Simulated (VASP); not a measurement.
YSi2Au2, 5 atoms in the cell. The structure is tetragonal, space group I4/mmm (No. 139). The conventional cell has a = 4.240 Å, b = 4.240 Å, c = 10.208 Å, α = 90.00°, β = 90.00°, γ = 90.00°. Y (site symmetry 4/mmm) has 8 Si at 3.21 Å and 8 Au at 3.32 Å as nearest neighbours. Si (site symmetry 4mm) has 1 Si at 2.28 Å and 4 Au at 2.55 Å as nearest neighbours. Au (site symmetry -4m2) is surrounded by 4 Si at 2.55 Å. The cell comes from a database or a generator and needn't be the stable form of this composition.

| Item | Value |
| --- | --- |
| Program | VASP 6.6.1 |
| Task | single point |
| Functional | PBE |
| Potentials or basis | VASP PAW PBE potentials, release 64 (Y_sv, Si, Au) |
| Cutoff | 520 eV |
| k mesh | 2 × 2 × 2, shifted |
| Occupations | gaussian, width 0.092 eV |
| Spin | no spin polarisation |
| Dipole correction | no |
| Further INCAR settings | ALGO = Normal; EDIFF = 1e-06; NBANDS = 28 |

Potentials or basis: VASP PAW PBE potentials, release 64 (Y_sv, Si, Au).

The run is started by

```sh
$ cat potpaw_PBE.64/Y_sv/POTCAR potpaw_PBE.64/Si/POTCAR potpaw_PBE.64/Au/POTCAR > POTCAR
$ mpirun -np 1 vasp_std > vasp.out
```

Hardware: 1 thread of Intel(R) Xeon(R) Platinum 8488C (Sapphire Rapids), with other jobs on the host.

Q: How long does it take, and how much memory?

A: Wall time 14 s on 1 thread of Intel(R) Xeon(R) Platinum 8488C (Sapphire Rapids), with other jobs on the host, peak memory 0.33 GiB. Counts: scf iterations 14, k points 2.
